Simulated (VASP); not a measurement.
# InP: kernels and solvers of the Casida equation on one ground state

InP, F-43m (no. 216), 2 atoms in the cell. PBE, TDDFT by the Casida equation; PAW potentials In_d_GW, P_GW (PBE set).

## Input

INCAR.step1:
```
  PREC = Accurate
  ENCUT = 280
  ISMEAR = 0
  SIGMA = 0.02
  EDIFF = 1E-7
  LASPH = True
  KPAR = 4
  LWAVE = True
  LCHARG = False
  LOPTICS = True
  ALGO = Normal
  NBANDS = 21
  NEDOS = 2000
  CSHIFT = 0.1
  GGA = PE
```

INCAR.step2:
```
  PREC = Accurate
  ENCUT = 280
  ISMEAR = 0
  SIGMA = 0.02
  EDIFF = 1E-7
  LASPH = True
  KPAR = 4
  LWAVE = False
  LCHARG = False
  ALGO = TDHF
  NBANDS = 21
  NBANDSO = 4
  NBANDSV = 4
  IBSE = 2
  NBSEEIG = 4
  LHARTREE = True
  LADDER = False
  LFXC = True
  ENCUTGW = 150
  GGA = PE
  PRECFOCK = Fast
  ANTIRES = 0
  OMEGAMAX = 25
  CSHIFT = 0.15
  NOMEGA = 1000
  ISTART = 1
```

INCAR.step3, as INCAR.step2 but for:
```
- ANTIRES = 0
+ ANTIRES = 1
```

INCAR.step4 changes the same tag again: ANTIRES = 2.

INCAR.step5, as INCAR.step4 but for:
```
- LHARTREE = True
- LFXC = True
- ANTIRES = 2
+ LHARTREE = False
+ LFXC = False
+ ANTIRES = 0
```

INCAR.step6, as INCAR.step5 but for:
```
- LHARTREE = False
- ANTIRES = 0
+ LHARTREE = True
+ ANTIRES = 2
```

INCAR.step7, as INCAR.step6 but for:
```
- IBSE = 2
- LFXC = False
- ANTIRES = 2
+ IBSE = 3
+ LFXC = True
+ ANTIRES = 0
+ BSEPREC = High
```

INCAR.step8, as INCAR.step7 but for:
```
- IBSE = 3
- BSEPREC = High
+ IBSE = 1
```

INCAR.step9, as INCAR.step8 but for:
```
- IBSE = 1
+ IBSE = 0
```

INCAR.step10, as INCAR.step9 but for:
```
- KPAR = 4
```

KPOINTS:
```
k-points
0
Gamma
  6 6 6
```

POSCAR:
```
InP
1.0
    0.0000000000      2.9305000000      2.9305000000
    2.9305000000      0.0000000000      2.9305000000
    2.9305000000      2.9305000000      0.0000000000
In P
1 1
Direct
    0.0000000000      0.0000000000      0.0000000000
    0.7500000000      0.7500000000      0.7500000000
```

Commands (each step's output is kept before the next begins):
```
cat potpaw_PBE.64/In_d_GW/POTCAR potpaw_PBE.64/P_GW/POTCAR > POTCAR
cp INCAR.step1 INCAR
mpirun -np 4 vasp_std > vasp.out
cp INCAR.step2 INCAR
mpirun -np 4 vasp_std > vasp.out
cp INCAR.step3 INCAR
mpirun -np 4 vasp_std > vasp.out
cp INCAR.step4 INCAR
mpirun -np 4 vasp_std > vasp.out
cp INCAR.step5 INCAR
mpirun -np 4 vasp_std > vasp.out
cp INCAR.step6 INCAR
mpirun -np 4 vasp_std > vasp.out
cp INCAR.step7 INCAR
mpirun -np 4 vasp_std > vasp.out
cp INCAR.step8 INCAR
mpirun -np 4 vasp_std > vasp.out
cp INCAR.step9 INCAR
mpirun -np 4 vasp_std > vasp.out
cp INCAR.step10 INCAR
mpirun -np 1 vasp_std > vasp.out
```

## Result

- Direct gap on the mesh (eV): 0.70
- Gap on the mesh (eV): 0.70
- Bands: 21

One ground state, settings moved in the last step alone:

| Settings | ε at zero frequency | Main peak (eV) | First excitation (eV) | First bright (eV) | Binding (eV) | Time (s) |
|---|---|---|---|---|---|---|
| LOPTICS | 21.23 | 3.99 | – | – | – | 8 |
| full kernel, Tamm-Dancoff | 20.40 | 4.02 | 0.703 | 0.703 | -0.004 | 46 |
| full kernel, ANTIRES 1 | 20.13 | 4.04 | 0.705 | 0.705 | -0.006 | 49 |
| full kernel, ANTIRES 2 | 20.12 | 4.02 | 0.702 | 0.702 | -0.003 | 82 |
| independent particles | 20.72 | 4.00 | 0.699 | 0.699 | 0.000 | 19 |
| RPA: Hartree term alone, ANTIRES 2 | 19.38 | 4.04 | 0.704 | 0.704 | -0.005 | 74 |
| Lanczos (IBSE 3) | 20.40 | 4.02 | – | – | – | 34 |
| time evolution (IBSE 1) | 20.40 | 4.02 | – | – | – | 80 |
| KPAR with the old driver (IBSE 0) | – | – | – | – | – | no result |
| old driver (IBSE 0) on one core | 20.40 | 4.02 | 0.703 | 0.703 | -0.004 | 137 |

Make-up of the lowest excitation, one of 3 of equal energy, so its shares depend on the choice among them:

| k point | From band | To band | Share |
|---|---|---|---|
| 0.000 0.000 0.000 | 7 | 10 | 0.83 |
| 0.000 0.000 0.000 | 8 | 10 | 0.17 |
| 0.000 0.000 0.000 | 9 | 10 | 0.00 |
| 0.000 0.000 0.167 | 8 | 10 | 0.00 |
| 0.000 0.000 -0.167 | 8 | 10 | 0.00 |
| -0.167 0.000 0.000 | 8 | 10 | 0.00 |

Limits: The 6×6×6 mesh is coarse for a spectrum: peaks stand apart that a denser mesh merges, and ε at zero frequency can be far too high in small-gap crystals; spin-orbit coupling is left out, which can matter with atoms this heavy.

VASP 6.6.1 took 534 s on 4 cores (Intel Xeon Platinum 8259CL @ 2.50GHz (Skylake/Cascade Lake)), a shared host.
